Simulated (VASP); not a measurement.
# NbRu (P4/mmm) in VASP: further runs, part 2 of 2

VASP 6.6.1. The steps go on from the part before.

### 5 Single point, r2SCAN (strain -0.1500 x Voigt [0, 1, 0, 0, 0, 0])

POSCAR

```
NbRu
1.0
    3.1840000000      0.0000000000      0.0000000000
    0.0000000000      2.7064000000      0.0000000000
    0.0000000000      0.0000000000      3.1840000000
Nb Ru
1 1
Direct
    0.0000000000      0.0000000000      0.0000000000
    0.5000000000      0.5000000000      0.5000000000
```

INCAR.step1

```
PREC = Accurate ; ENCUT = 520
ISMEAR = 0 ; SIGMA = 0.15
LREAL = False ; LASPH = True
NELM = 100 ; NBANDS = 20
GGA = PE ; ALGO = Normal
EDIFF = 1E-4 ; LWAVE = True
LCHARG = False
```

INCAR.step2

```
PREC = Accurate ; ENCUT = 520
EDIFF = 1E-6 ; ISMEAR = 0
SIGMA = 0.15 ; LREAL = False
LASPH = True ; NELM = 100
ALGO = Normal ; ISIF = 2
LWAVE = False ; LCHARG = True
METAGGA = R2SCAN ; LMIXTAU = True
LELF = True ; LVHAR = True
NBANDS = 20 ; ISTART = 1
```

KPOINTS

```
regular mesh
0
Gamma
  16 16 16
```

Potentials or basis: VASP PAW PBE potentials, release 64 (Nb_sv, Ru_pv).

Started as:

```
$ cat potpaw_PBE.64/Nb_sv/POTCAR potpaw_PBE.64/Ru_pv/POTCAR > POTCAR
$ cp INCAR.step1 INCAR
$ mpirun -np 1 vasp_std > vasp.out
$ cp INCAR.step2 INCAR
$ mpirun -np 1 vasp_std > vasp.out
```

OUTCAR:

```text
PREC = Accurate
   ENCUT = 520
   EDIFF = 1E-6
   ISMEAR = 0
   LREAL = False
   LASPH = True
   NELM = 100
   ISIF = 2
   METAGGA = R2SCAN
   ISTART = 1

 ion  position               nearest neighbor table
   1  0.000  0.000  0.000-   2 2.63   2 2.63   2 2.63   2 2.63   2 2.63   2 2.63   2 2.63   2 2.63

   2  0.500  0.500  0.500-   1 2.63   1 2.63   1 2.63   1 2.63   1 2.63   1 2.63   1 2.63   1 2.63

  LATTYP: Found a simple tetragonal cell.
 ALAT       =     3.1840000000
 C/A-ratio  =     0.8500000000

  Lattice vectors:

 A1 = (  -3.1840000000,   0.0000000000,   0.0000000000)
 A2 = (   0.0000000000,   0.0000000000,   3.1840000000)
 A3 = (   0.0000000000,   2.7064000000,   0.0000000000)

Analysis of symmetry for initial positions (statically):
=====================================================================
 Subroutine PRICEL returns:
 Original cell was already a primitive cell.

 Routine SETGRP: Setting up the symmetry group for a
 simple tetragonal supercell.

 Subroutine GETGRP returns: Found 16 space group operations
 (whereof 16 operations were pure point group operations)
 out of a pool of 16 trial point group operations.

The static configuration has the point symmetry D_4h.

Analysis of symmetry for dynamics (positions and initial velocities):
=====================================================================
 Subroutine PRICEL returns:
 Original cell was already a primitive cell.

 Routine SETGRP: Setting up the symmetry group for a
 simple tetragonal supercell.

 Subroutine GETGRP returns: Found 16 space group operations
 (whereof 16 operations were pure point group operations)
 out of a pool of 16 trial point group operations.

The dynamic configuration has the point symmetry D_4h.

 Subroutine INISYM returns: Found 16 space group operations
 (whereof 16 operations are pure point group operations),
 and found     1 'primitive' translations

----------------------------------------------------------------------------------------

                                     Primitive cell

  volume of cell :      27.4371

  direct lattice vectors                    reciprocal lattice vectors
     3.184000000  0.000000000  0.000000000     0.314070352  0.000000000  0.000000000
     0.000000000  2.706400000  0.000000000     0.000000000  0.369494531  0.000000000
     0.000000000  0.000000000  3.184000000     0.000000000  0.000000000  0.314070352

  length of vectors
     3.184000000  2.706400000  3.184000000     0.314070352  0.369494531  0.314070352

  position of ions in fractional coordinates (direct lattice)
     0.000000000  0.000000000  0.000000000
     0.500000000  0.500000000  0.500000000

  ion indices of the primitive-cell ions
   primitive index   ion index
                 1           1
                 2           2

----------------------------------------------------------------------------------------

 KPOINTS: regular mesh

Automatic generation of k-mesh.
 Grid dimensions read from file:
 generate k-points for:   16   16   16

 Generating k-lattice:

  Cartesian coordinates                     Fractional coordinates (reciprocal lattice)
     0.019629397  0.000000000  0.000000000     0.062500000  0.000000000  0.000000000
     0.000000000  0.023093408  0.000000000     0.000000000  0.062500000  0.000000000
     0.000000000  0.000000000  0.019629397     0.000000000  0.000000000  0.062500000

  Length of vectors
     0.019629397  0.023093408  0.019629397

  Shift w.r.t. Gamma in fractional coordinates (k-lattice)
     0.000000000  0.000000000  0.000000000

 Subroutine IBZKPT returns following result:
 ===========================================

 Found    405 irreducible k-points:

 Following reciprocal coordinates:
            Coordinates               Weight
  0.000000  0.000000  0.000000      1.000000
  0.062500  0.000000  0.000000      4.000000
  0.125000  0.000000  0.000000      4.000000
  0.187500  0.000000  0.000000      4.000000
  0.250000  0.000000  0.000000      4.000000
  0.312500  0.000000  0.000000      4.000000
[... 16 lines left out ...]
  0.250000  0.125000  0.000000      8.000000
  0.312500  0.125000  0.000000      8.000000
 [... further k-points ...]
   k-points           NKPTS =    405   k-points in BZ     NKDIM =    405   number of bands    NBANDS=     20
   number of dos      NEDOS =    301   number of ions     NIONS =      2
   total plane-waves  NPLWV =  11520
   dimension x,y,z NGX =    24 NGY =   20 NGZ =   24
   dimension x,y,z NGXF=    48 NGYF=   40 NGZF=   48
   ions per type =               1   1
   NGX,Y,Z   is equivalent  to a cutoff of  12.53, 12.29, 12.53 a.u.
   NGXF,Y,Z  is equivalent  to a cutoff of  25.06, 24.57, 25.06 a.u.
 SYSTEM =  unknown system
   PREC   = accura    normal or accurate (medium, high low for compatibility)
   ISTART =      1    job   : 0-new  1-cont  2-samecut
   ICHARG =      0    charge: 1-file 2-atom 10-const
   ISPIN  =      1    spin polarized calculation?
   LNONCOLLINEAR =      F non collinear calculations
   LSORBIT =      F    spin-orbit coupling
   LASPH  =      T    aspherical Exc in radial PAW
   ENCUT  =  520.0 eV  38.22 Ry    6.18 a.u.   5.92  5.03  5.92*2*pi/ulx,y,z
   NELM   =    100;   NELMIN=  2; NELMDL=  0     # of ELM steps
   EDIFF  = 0.1E-05   stopping-criterion for ELM
   LREAL  =      F    real-space projection
   EDIFFG = 0.1E-04   stopping-criterion for IOM
   NSW    =      0    number of steps for IOM
   IBRION =     -1    ionic relax: 0-MD 1-quasi-New 2-CG
   NFREE  =      0    steps in history (QN), initial steepest desc. (CG)
   ISIF   =      2    stress and relaxation
   ISYM   =      2    0-nonsym 1-usesym 2-fastsym
   POTIM  = 0.5000    time-step for ionic-motion
   TEBEG  =    0.0;   TEEND  =   0.0 temperature during run
   PSTRESS=    0.0 pullay stress
   NELECT =      27.0000    total number of electrons
   NUPDOWN=      -1.0000    fix difference up-down
   EMIN   =  10.00;   EMAX   =-10.00  energy-range for DOS
   EFERMI =   0.00;   METHOD = LEGACY
   ISMEAR =     0;   SIGMA  =   0.15  broadening in eV -4-tet -1-fermi 0-gaus
   EFERMI_NEDOS =   21; number of points for ismear=-14 and -15
   IALGO  =     38    algorithm
   IMIX   =      4    mixing-type and parameters
     AMIX     =   0.40;   BMIX     =  1.00
     AMIX_MAG =   1.60;   BMIX_MAG =  1.00
  volume/ion in A,a.u.               =      13.72        92.58
  Fermi-wavevector in a.u.,A,eV,Ry     =   1.628359  3.077152 36.076551  2.651552
  Thomas-Fermi vector in A             =   2.721002
   LORBIT       =      0    0 simple, 1 ext, 2 COOP (PROOUT), +10 PAW based schemes
   METAGGA = R2SCAN    functional components
   LHFCALC =     F    Hartree Fock is set to
   AEXX    =    0.0000 exact exchange contribution
   IVDW    =     0    specifies the selected vdW correction
   LEPSILON=     F    determine dielectric tensor
   LRPA    =     F    only Hartree local field effects (RPA)
 non-spin polarized calculation
 Gauss-broadening in eV      SIGMA  =   0.15
  energy-cutoff  :      520.00
  volume of cell :       27.44
 maximum number of plane-waves:       760
 NGX is ok and might be reduce to    24
   NGX = 11   NGY = 11   NGZ = 11

 number of electron      27.0000003 magnetization

 Free energy of the ion-electron system (eV)
  ---------------------------------------------------
  ext. energy  EPLUGINS =         0.00000000
  ---------------------------------------------------
  free energy    TOTEN  =       -50.03403215 eV

  energy without entropy =      -50.01285001  energy(sigma->0) =      -50.02344108

 E-fermi :  14.7162     XC(G=0): -15.2991

 val. band max:       14.7153563987   @ k =   0.3125   0.5000   0.0625
 cond. band min:      14.7216673957   @ k =   0.4375   0.2500   0.4375
 fundamental gap:      0.0063109970
 Fermi energy:        14.7162379286

 k-point     1 :       0.0000    0.0000    0.0000
  band No.  band energies     occupation
      1     -42.2370      2.00000
      2     -29.6908      2.00000
      3     -29.6908      2.00000
      4     -29.2519      2.00000
      5     -17.4373      2.00000
      6     -17.4373      2.00000
[... 12 lines left out ...]
     19      23.6062      0.00000
     20      23.6062      0.00000
[... 507 lines left out ...]
 k-point    24 :       0.3125    0.1250    0.0000
  band No.  band energies     occupation
      1     -42.1927      2.00000
      2     -29.7324      2.00000
      3     -29.6593      2.00000
      4     -29.3309      2.00000
      5     -17.7528      2.00000
      6     -17.4476      2.00000
[... 12 lines left out ...]
     19      21.3954      0.00000
     20      23.7890      0.00000

 [... further k-points ...]

------------------------ aborting loop because EDIFF is reached ----------------------------------------

  FORCE on cell =-STRESS in cart. coord.  units (eV):
  Direction    XX          YY          ZZ          XY          YZ          ZX
  --------------------------------------------------------------------------------------
  -------------------------------------------------------------------------------------
  Total        6.6290204     11.2394454      6.6290204      0.0000000     -0.0000000      0.0000000
  in kB      387.0988077    656.3226053    387.0988077      0.0000000     -0.0000000      0.0000000
  external PRESSURE =     476.8400736 kB  Pullay stress =       0.0000000 kB

 VOLUME and BASIS-vectors are now :
 -----------------------------------------------------------------------------
  energy-cutoff  :      520.00
  volume of cell :       27.44
      direct lattice vectors                 reciprocal lattice vectors
     3.184000000  0.000000000  0.000000000     0.314070352  0.000000000  0.000000000
     0.000000000  2.706400000  0.000000000     0.000000000  0.369494531  0.000000000
     0.000000000  0.000000000  3.184000000     0.000000000  0.000000000  0.314070352

 POSITION                                       TOTAL-FORCE (eV/Angst)
 -----------------------------------------------------------------------------------
      0.00000      0.00000      0.00000         0.000000      0.000000      0.000000
      1.59200      1.35320      1.59200         0.000000      0.000000      0.000000
 -----------------------------------------------------------------------------------
    total drift:                                0.000000     -0.000000     -0.000000

  FREE ENERGIE OF THE ION-ELECTRON SYSTEM (eV)
  ---------------------------------------------------
  free  energy   TOTEN  =       -50.0340321457 eV

  energy  without entropy=      -50.0128500077  energy(sigma->0) =      -50.02344108
```

OSZICAR.step1:

```text
N       E                     dE             d eps       ncg     rms          rms(c)
DAV:   1     0.304215044701E+03    0.30422E+03   -0.15894E+04 16208   0.146E+03
DAV:   2    -0.854349711003E+01   -0.31276E+03   -0.30571E+03 17344   0.519E+02
DAV:   3    -0.193398254120E+02   -0.10796E+02   -0.10373E+02 23980   0.902E+01
DAV:   4    -0.198835724542E+02   -0.54375E+00   -0.54009E+00 22984   0.156E+01
DAV:   5    -0.198995841266E+02   -0.16012E-01   -0.16003E-01 23900   0.248E+00    0.164E+01
DAV:   6    -0.191648988194E+02    0.73469E+00   -0.13424E+00 22884   0.120E+01    0.605E+00
DAV:   7    -0.190997154189E+02    0.65183E-01   -0.64563E-01 26568   0.696E+00    0.244E+00
DAV:   8    -0.190709909693E+02    0.28724E-01   -0.15800E-01 20384   0.277E+00    0.118E+00
DAV:   9    -0.190760164495E+02   -0.50255E-02   -0.30044E-02 18968   0.172E+00    0.186E-01
DAV:  10    -0.190754409568E+02    0.57549E-03   -0.25872E-03 24088   0.473E-01    0.569E-02
DAV:  11    -0.190754565627E+02   -0.15606E-04   -0.86107E-05 13328   0.105E-01
   1 F= -.19075457E+02 E0= -.19064157E+02  d E =-.225988E-01
```

It took 6.3 min on 1 thread of Oxide Virtual Turin-like, shared host; peak memory 0.29 GiB.

What came out:

```yaml
Free_energy: -50.0340 eV
Pressure: 47.7 GPa
Band_gap_on_the_k_mesh: zero (an odd number of electrons rules out a gap without spin polarisation)
```

Levels at points of the mesh, in eV from the Fermi level:
```tsv
k point	band 9	band 10	band 11	band 12	band 13	band 14	band 15	band 16	band 17	band 18
(0.00, 0.00, 0.00)	-7.15	-6.65	-3.71	-1.52	-1.52	-0.27	2.66	4.90	4.90	5.01
(0.50, 0.00, 0.00)	-4.54	-4.53	-3.18	-2.58	-1.29	-0.65	-0.47	1.01	1.80	3.28
(0.00, 0.50, 0.00)	-3.73	-3.37	-3.09	-3.09	-2.06	-1.76	-1.13	-1.13	1.81	4.55
(0.50, 0.50, 0.00)	-6.58	-5.26	-5.23	-0.21	2.50	2.51	2.52	2.81	4.63	5.39
(0.50, 0.00, 0.50)	-6.15	-2.90	-2.90	-1.00	-0.44	-0.09	1.00	1.00	3.53	5.28
(0.50, 0.50, 0.50)	-4.20	-3.68	-3.68	-3.14	-2.24	-0.13	0.88	4.06	5.27	9.07
```

Caveat: the cell differs from its parent crystal (strain -0.1500 x Voigt [0, 1, 0, 0, 0, 0]); the cell stands under pressure; the PAW data sets were made with another functional, which shifts forces and pressure a little.

### 6 Single point, r2SCAN (strain -0.1125 x Voigt [0, 1, 0, 0, 0, 0])

POSCAR, as its differences from that of step 5:

```diff
@@ -3,3 +3,3 @@
     3.1840000000      0.0000000000      0.0000000000
-    0.0000000000      2.7064000000      0.0000000000
+    0.0000000000      2.8258000000      0.0000000000
     0.0000000000      0.0000000000      3.1840000000
```

INCAR.step1

```
SYSTEM = NbRu
PREC = Accurate ; ENCUT = 520
ISMEAR = 0 ; SIGMA = 0.15
LREAL = .FALSE. ; LASPH = .TRUE.
NELM = 80 ; NBANDS = 20
GGA = PE ; ALGO = Normal
EDIFF = 1E-4 ; LWAVE = .TRUE.
LCHARG = .FALSE.
```

INCAR.step2

```
SYSTEM = NbRu
PREC = Accurate ; ENCUT = 520
EDIFF = 1E-7 ; ISMEAR = 0
SIGMA = 0.15 ; LREAL = .FALSE.
LASPH = .TRUE. ; NELM = 80
ALGO = Normal ; ISIF = 2
LWAVE = .FALSE. ; LCHARG = .TRUE.
METAGGA = R2SCAN ; LMIXTAU = .TRUE.
LELF = .TRUE. ; LVHAR = .TRUE.
NBANDS = 20 ; ISTART = 1
```

KPOINTS

```
regular mesh
0
G
  16 16 16
  0 0 0
```

Potentials or basis: VASP PAW PBE potentials, release 64 (Nb_sv, Ru_pv).

Started as:

```
$ cat potpaw_PBE.64/Nb_sv/POTCAR potpaw_PBE.64/Ru_pv/POTCAR > POTCAR
$ cp INCAR.step1 INCAR
$ mpirun -np 1 vasp_std > vasp.out
$ cp INCAR.step2 INCAR
$ mpirun -np 1 vasp_std > vasp.out
```

OUTCAR:

```text
SYSTEM = NbRu
   PREC = Accurate
   ENCUT = 520
   EDIFF = 1E-7
   ISMEAR = 0
   LREAL = .FALSE.
   LASPH = .TRUE.
   NELM = 80
   ISIF = 2
   METAGGA = R2SCAN
   ISTART = 1

 ion  position               nearest neighbor table
   1  0.000  0.000  0.000-   2 2.66   2 2.66   2 2.66   2 2.66   2 2.66   2 2.66   2 2.66   2 2.66

   2  0.500  0.500  0.500-   1 2.66   1 2.66   1 2.66   1 2.66   1 2.66   1 2.66   1 2.66   1 2.66

  LATTYP: Found a simple tetragonal cell.
 ALAT       =     3.1840000000
 C/A-ratio  =     0.8875000000

  Lattice vectors:
[... 742 lines left out ...]

  FORCE on cell =-STRESS in cart. coord.  units (eV):
  Direction    XX          YY          ZZ          XY          YZ          ZX
  --------------------------------------------------------------------------------------
  -------------------------------------------------------------------------------------
  Total        4.6056281      6.8747863      4.6056281      0.0000000      0.0000000      0.0000000
  in kB      257.5798663    384.4875199    257.5798663      0.0000000      0.0000000      0.0000000
  external PRESSURE =     299.8824175 kB  Pullay stress =       0.0000000 kB

 VOLUME and BASIS-vectors are now :
 -----------------------------------------------------------------------------
  energy-cutoff  :      520.00
  volume of cell :       28.65
      direct lattice vectors                 reciprocal lattice vectors
     3.184000000  0.000000000  0.000000000     0.314070352  0.000000000  0.000000000
     0.000000000  2.825800000  0.000000000     0.000000000  0.353882086  0.000000000
     0.000000000  0.000000000  3.184000000     0.000000000  0.000000000  0.314070352

 POSITION                                       TOTAL-FORCE (eV/Angst)
 -----------------------------------------------------------------------------------
      0.00000      0.00000      0.00000         0.000000      0.000000      0.000000
      1.59200      1.41290      1.59200         0.000000      0.000000      0.000000
 -----------------------------------------------------------------------------------
    total drift:                                0.000000      0.000000     -0.000000

  FREE ENERGIE OF THE ION-ELECTRON SYSTEM (eV)
  ---------------------------------------------------
  free  energy   TOTEN  =       -50.4234989266 eV

  energy  without entropy=      -50.4004281850  energy(sigma->0) =      -50.41196356
```

OSZICAR.step1:

```text
N       E                     dE             d eps       ncg     rms          rms(c)
DAV:   1     0.299577793808E+03    0.29958E+03   -0.15914E+04 16208   0.145E+03
DAV:   2    -0.944134959256E+01   -0.30902E+03   -0.30203E+03 17536   0.512E+02
DAV:   3    -0.199165243542E+02   -0.10475E+02   -0.10085E+02 24640   0.883E+01
DAV:   4    -0.203893574877E+02   -0.47283E+00   -0.46950E+00 22376   0.143E+01
DAV:   5    -0.204037084236E+02   -0.14351E-01   -0.14343E-01 24344   0.237E+00    0.148E+01
DAV:   6    -0.195757879575E+02    0.82792E+00   -0.14819E+00 23220   0.126E+01    0.527E+00
DAV:   7    -0.194848518869E+02    0.90936E-01   -0.54037E-01 26452   0.677E+00    0.180E+00
DAV:   8    -0.194740248391E+02    0.10827E-01   -0.81690E-02 21152   0.200E+00    0.110E+00
DAV:   9    -0.194781756799E+02   -0.41508E-02   -0.22470E-02 18968   0.155E+00    0.139E-01
DAV:  10    -0.194778784372E+02    0.29724E-03   -0.18626E-03 25264   0.386E-01    0.639E-02
DAV:  11    -0.194778986913E+02   -0.20254E-04   -0.57628E-05 13164   0.859E-02
   1 F= -.19477899E+02 E0= -.19465710E+02  d E =-.243772E-01
```

Wall time 6.4 min (1 thread of Oxide Virtual Turin-like, shared host); peak memory 0.3 GiB.

Results:

| Quantity | Value |
| --- | --- |
| Free energy | -50.4235 eV |
| Pressure | 30.0 GPa |
| Band gap on the k mesh | zero (an odd number of electrons rules out a gap without spin polarisation) |

Levels at points of the mesh, in eV from the Fermi level:
```tsv
k point	band 9	band 10	band 11	band 12	band 13	band 14	band 15	band 16	band 17	band 18
(0.00, 0.00, 0.00)	-6.83	-6.49	-3.37	-1.89	-1.89	0.13	2.15	4.43	4.43	4.52
(0.50, 0.00, 0.00)	-4.54	-4.43	-2.97	-2.59	-1.69	-0.97	-0.43	0.98	1.14	2.76
(0.00, 0.50, 0.00)	-4.05	-3.72	-2.89	-2.89	-2.20	-1.72	-0.86	-0.86	1.77	3.43
(0.50, 0.50, 0.00)	-6.39	-4.98	-4.97	-0.22	1.76	1.97	2.18	2.25	4.46	4.90
(0.50, 0.00, 0.50)	-6.15	-3.36	-3.36	-0.65	-0.40	0.35	0.92	0.92	3.49	4.81
(0.50, 0.50, 0.50)	-4.07	-3.50	-3.50	-3.37	-2.54	-0.18	0.58	3.88	4.78	8.82
```

Caveat: the cell differs from its parent crystal (strain -0.1125 x Voigt [0, 1, 0, 0, 0, 0]); the cell stands under pressure; the PAW data sets were made with another functional, which shifts forces and pressure a little.

### 7 Overview

```tsv
cell	gap on the mesh (eV)	pressure (GPa)
a = 3.184, b = 3.602 Å, 2 atoms	none	-26.4
a = 3.184, b = 3.662 Å, 2 atoms	none	-28.3
a = 3.184, b = 3.542 Å, 2 atoms	none	-24.2
a = 3.184, b = 2.706 Å, 2 atoms	none	47.7
a = 3.184, b = 2.826 Å, 2 atoms	none	30.0
```

Alike in all rows: task single point; level r2SCAN; potentials or basis VASP PAW PBE potentials, release 64 (Nb_sv, Ru_pv); no spin polarisation; k mesh 16 × 16 × 16; cutoff (eV) 520; smearing gaussian 0.15 eV.

Caveats: the PAW data sets were made with another functional, which shifts forces and pressure a little; the cell stands under tension (at least some runs); the cell stands under pressure (at least some runs).

Absolute energies hang on the potentials; compare differences alone.
